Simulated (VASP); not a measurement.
# LiMg (P-6m2) in VASP: single point with PBEsol

Aim: the single point of LiMg with PBEsol.

All numbers are computed with VASP 6.6.1; they aren't measurements. Logs are shortened: lines on timing, memory, paths and dates and some standing lists are left out, and cuts for length are marked.

### Step 1. The cell of the first run

Symmetry: P-6m2, No. 187, hexagonal system. Conventional cell: a = 3.108 Å, b = 3.108 Å, c = 5.025 Å, α = 90.00°, β = 90.00°, γ = 120.00°. Li (site symmetry -6m2) has 6 Mg at 3.09 Å and 6 Li at 3.11 Å within 4.1 Å. Mg (site symmetry -6m2) has 6 Li at 3.09 Å and 6 Mg at 3.11 Å within 4.1 Å.

### Step 2. Single point, PBEsol

File INCAR:

```
PREC     = Accurate       # precision mode
ENCUT    = 520            # plane-wave cutoff, eV
EDIFF    = 1E-6           # SCF threshold, eV
ISMEAR   = 1              # smearing method
SIGMA    = 0.15           # smearing width, eV
LREAL    = False          # projectors in reciprocal space
LASPH    = True           # aspherical terms in the spheres
NELM     = 100            # most SCF steps
ALGO     = Normal         # electronic algorithm
ISIF     = 2              # what is computed and relaxed
LWAVE    = False          # write WAVECAR
LCHARG   = False          # write CHGCAR
GGA      = PS             # functional
NBANDS   = 10             # bands
```

File KPOINTS:

```
regular mesh
0
Gamma
  9 9 5
```

File POSCAR:

```
LiMg
1.0
    3.1084980000      0.0000000000      0.0000000000
   -1.5542490000      2.6920380000      0.0000000000
    0.0000000000      0.0000000000      5.0254680000
Li Mg
1 1
Direct
    0.0000000000      0.0000000000      0.0000000000
    0.6666670000      0.3333330000      0.5000000000
```

Potentials or basis: VASP PAW PBE potentials, release 64 (Li_sv, Mg).

Started as:

```console
cat potpaw_PBE.64/Li_sv/POTCAR potpaw_PBE.64/Mg/POTCAR > POTCAR
mpirun -np 1 vasp_std > vasp.out
```

OUTCAR:

```text
PREC = Accurate
   ENCUT = 520
   EDIFF = 1E-6
   ISMEAR = 1
   LREAL = False
   LASPH = True
   NELM = 100
   ISIF = 2
   GGA = PS

 ion  position               nearest neighbor table
   1  0.000  0.000  0.000-   2 3.09   2 3.09   2 3.09   2 3.09   2 3.09   2 3.09
   2  0.667  0.333  0.500-   1 3.09   1 3.09   1 3.09   1 3.09   1 3.09   1 3.09

  LATTYP: Found a hexagonal cell.
 ALAT       =     3.1084980000
 C/A-ratio  =     1.6166869015

  Lattice vectors:

 A1 = (   3.1084980000,   0.0000000000,   0.0000000000)
 A2 = (  -1.5542490000,   2.6920380000,   0.0000000000)
 A3 = (   0.0000000000,   0.0000000000,   5.0254680000)

Analysis of symmetry for initial positions (statically):
=====================================================================
 Subroutine PRICEL returns:
 Original cell was already a primitive cell.

 Routine SETGRP: Setting up the symmetry group for a
 hexagonal supercell.

 Subroutine GETGRP returns: Found 12 space group operations
 (whereof 12 operations were pure point group operations)
 out of a pool of 24 trial point group operations.

The static configuration has the point symmetry D_3h.

Analysis of symmetry for dynamics (positions and initial velocities):
=====================================================================
 Subroutine PRICEL returns:
 Original cell was already a primitive cell.

 Routine SETGRP: Setting up the symmetry group for a
 hexagonal supercell.

 Subroutine GETGRP returns: Found 12 space group operations
 (whereof 12 operations were pure point group operations)
 out of a pool of 24 trial point group operations.

The dynamic configuration has the point symmetry D_3h.

 Subroutine INISYM returns: Found 12 space group operations
 (whereof 12 operations are pure point group operations),
 and found     1 'primitive' translations

----------------------------------------------------------------------------------------

                                     Primitive cell

  volume of cell :      42.0541

  direct lattice vectors                    reciprocal lattice vectors
     3.108498000  0.000000000  0.000000000     0.321698775  0.185732891  0.000000000
    -1.554249000  2.692038000  0.000000000     0.000000000  0.371465782  0.000000000
     0.000000000  0.000000000  5.025468000     0.000000000  0.000000000  0.198986443

  length of vectors
[... 88 lines left out ...]
   ISIF   =      2    stress and relaxation
   ISYM   =      2    0-nonsym 1-usesym 2-fastsym
   POTIM  = 0.5000    time-step for ionic-motion
   TEBEG  =    0.0;   TEEND  =   0.0 temperature during run
   PSTRESS=    0.0 pullay stress
   NELECT =       5.0000    total number of electrons
   NUPDOWN=      -1.0000    fix difference up-down
   EMIN   =  10.00;   EMAX   =-10.00  energy-range for DOS
   EFERMI =   0.00;   METHOD = LEGACY
   ISMEAR =     1;   SIGMA  =   0.15  broadening in eV -4-tet -1-fermi 0-gaus
   EFERMI_NEDOS =   21; number of points for ismear=-14 and -15
   IALGO  =     38    algorithm
   IMIX   =      4    mixing-type and parameters
     AMIX     =   0.40;   BMIX     =  1.00
     AMIX_MAG =   1.60;   BMIX_MAG =  1.00
  volume/ion in A,a.u.               =      21.03       141.90
  Fermi-wavevector in a.u.,A,eV,Ry     =   0.804999  1.521228  8.816896  0.648024
  Thomas-Fermi vector in A             =   1.913161
   LORBIT       =      0    0 simple, 1 ext, 2 COOP (PROOUT), +10 PAW based schemes
   GGA     = PS    functional components
   LHFCALC =     F    Hartree Fock is set to
   AEXX    =    0.0000 exact exchange contribution
   IVDW    =     0    specifies the selected vdW correction
   LEPSILON=     F    determine dielectric tensor
   LRPA    =     F    only Hartree local field effects (RPA)
 non-spin polarized calculation
 Methfessel and Paxton  Order N= 1 SIGMA  =   0.15
  energy-cutoff  :      520.00
  volume of cell :       42.05
 maximum number of plane-waves:      1152
 NGX is ok and might be reduce to    24
   NGX = 11   NGY = 11   NGZ = 19

 number of electron       4.9999997 magnetization

 Free energy of the ion-electron system (eV)
  ---------------------------------------------------
  ext. energy  EPLUGINS =         0.00000000
  ---------------------------------------------------
  free energy    TOTEN  =        -3.76170766 eV

  energy without entropy =       -3.76052778  energy(sigma->0) =       -3.76131436

 E-fermi :   1.6662     XC(G=0):  -7.9187

 val. band max:        1.5910941317   @ k =   0.1111   0.1111   0.0000
 cond. band min:       1.6708926097   @ k =   0.4444   0.1111   0.4000
 fundamental gap:      0.0797984780
 Fermi energy:         1.6662196016

 k-point     1 :       0.0000    0.0000    0.0000
  band No.  band energies     occupation
      1     -44.0371      2.00000
      2      -4.0477      2.00000
      3       0.8681      2.00000
      4       2.8825     -0.00000
      5      13.2334      0.00000
      6      13.2334      0.00000
      7      15.0174      0.00000
      8      15.0174      0.00000
      9      15.9433      0.00000
     10      16.6807      0.00000
[... 287 lines left out ...]
 k-point    24 :       0.3333    0.3333    0.2000
  band No.  band energies     occupation
      1     -44.0251      2.00000
      2       2.1339     -0.00010
      3       2.4355     -0.00000
      4       2.5707     -0.00000
      5       5.6511      0.00000
      6       6.1862      0.00000
      7       6.5723      0.00000
      8      10.2768      0.00000
      9      10.8059      0.00000
     10      11.8716      0.00000

 [... further k-points ...]

------------------------ aborting loop because EDIFF is reached ----------------------------------------

  FORCE on cell =-STRESS in cart. coord.  units (eV):
  Direction    XX          YY          ZZ          XY          YZ          ZX
  --------------------------------------------------------------------------------------
  -------------------------------------------------------------------------------------
  Total       -0.1059556     -0.1059556      0.1060710      0.0000000      0.0000000      0.0000000
  in kB       -4.0366987     -4.0366980      4.0410940      0.0000000      0.0000000      0.0000000
  external PRESSURE =      -1.3441009 kB  Pullay stress =       0.0000000 kB

 VOLUME and BASIS-vectors are now :
 -----------------------------------------------------------------------------
  energy-cutoff  :      520.00
  volume of cell :       42.05
      direct lattice vectors                 reciprocal lattice vectors
     3.108498000  0.000000000  0.000000000     0.321698775  0.185732891  0.000000000
    -1.554249000  2.692038000  0.000000000     0.000000000  0.371465782  0.000000000
     0.000000000  0.000000000  5.025468000     0.000000000  0.000000000  0.198986443

 POSITION                                       TOTAL-FORCE (eV/Angst)
 -----------------------------------------------------------------------------------
      0.00000      0.00000      0.00000        -0.000000      0.000000      0.000000
      1.55425      0.89735      2.51273         0.000000     -0.000000      0.000000
 -----------------------------------------------------------------------------------
    total drift:                                0.000015     -0.000008     -0.000000

  FREE ENERGIE OF THE ION-ELECTRON SYSTEM (eV)
  ---------------------------------------------------
  free  energy   TOTEN  =        -3.7617076559 eV

  energy  without entropy=       -3.7605277769  energy(sigma->0) =       -3.76131436
```

OSZICAR:

```text
N       E                     dE             d eps       ncg     rms          rms(c)
DAV:   1     0.209625712805E+01    0.20963E+01   -0.12520E+03   720   0.368E+02
DAV:   2    -0.362071695433E+01   -0.57170E+01   -0.55938E+01   990   0.617E+01
DAV:   3    -0.383672711634E+01   -0.21601E+00   -0.21542E+00   998   0.768E+00
DAV:   4    -0.384144636275E+01   -0.47192E-02   -0.47183E-02   900   0.117E+00
DAV:   5    -0.384156553050E+01   -0.11917E-03   -0.11917E-03   972   0.162E-01    0.935E-01
DAV:   6    -0.378168646292E+01    0.59879E-01   -0.11052E-01   814   0.572E-01    0.551E-01
DAV:   7    -0.376290856175E+01    0.18778E-01   -0.65371E-02   888   0.495E-01    0.180E-01
DAV:   8    -0.376171645825E+01    0.11921E-02   -0.96473E-04   828   0.165E-01    0.145E-02
DAV:   9    -0.376170894063E+01    0.75176E-05   -0.76130E-05   974   0.383E-02    0.112E-02
DAV:  10    -0.376170768178E+01    0.12589E-05   -0.21356E-06   834   0.966E-03    0.110E-03
DAV:  11    -0.376170765593E+01    0.25854E-07   -0.28315E-07   438   0.309E-03
   1 F= -.37617077E+01 E0= -.37613144E+01  d E =-.117988E-02
```

Wall time 11 s (1 thread of AMD EPYC 7R13 (Zen 3), shared host); peak memory 0.13 GiB.

Results:

| Quantity | Value |
| --- | --- |
| Free energy | -3.7617 eV |
| Band gap on the k mesh | zero (an odd number of electrons rules out a gap without spin polarisation) |

Caveat: the cutoff is under 1.25 times the usual one of these potentials, so pressure, stress and relaxed cells hold a basis-set (Pulay) error; the PAW data sets were made with another functional, which shifts forces and pressure a little.
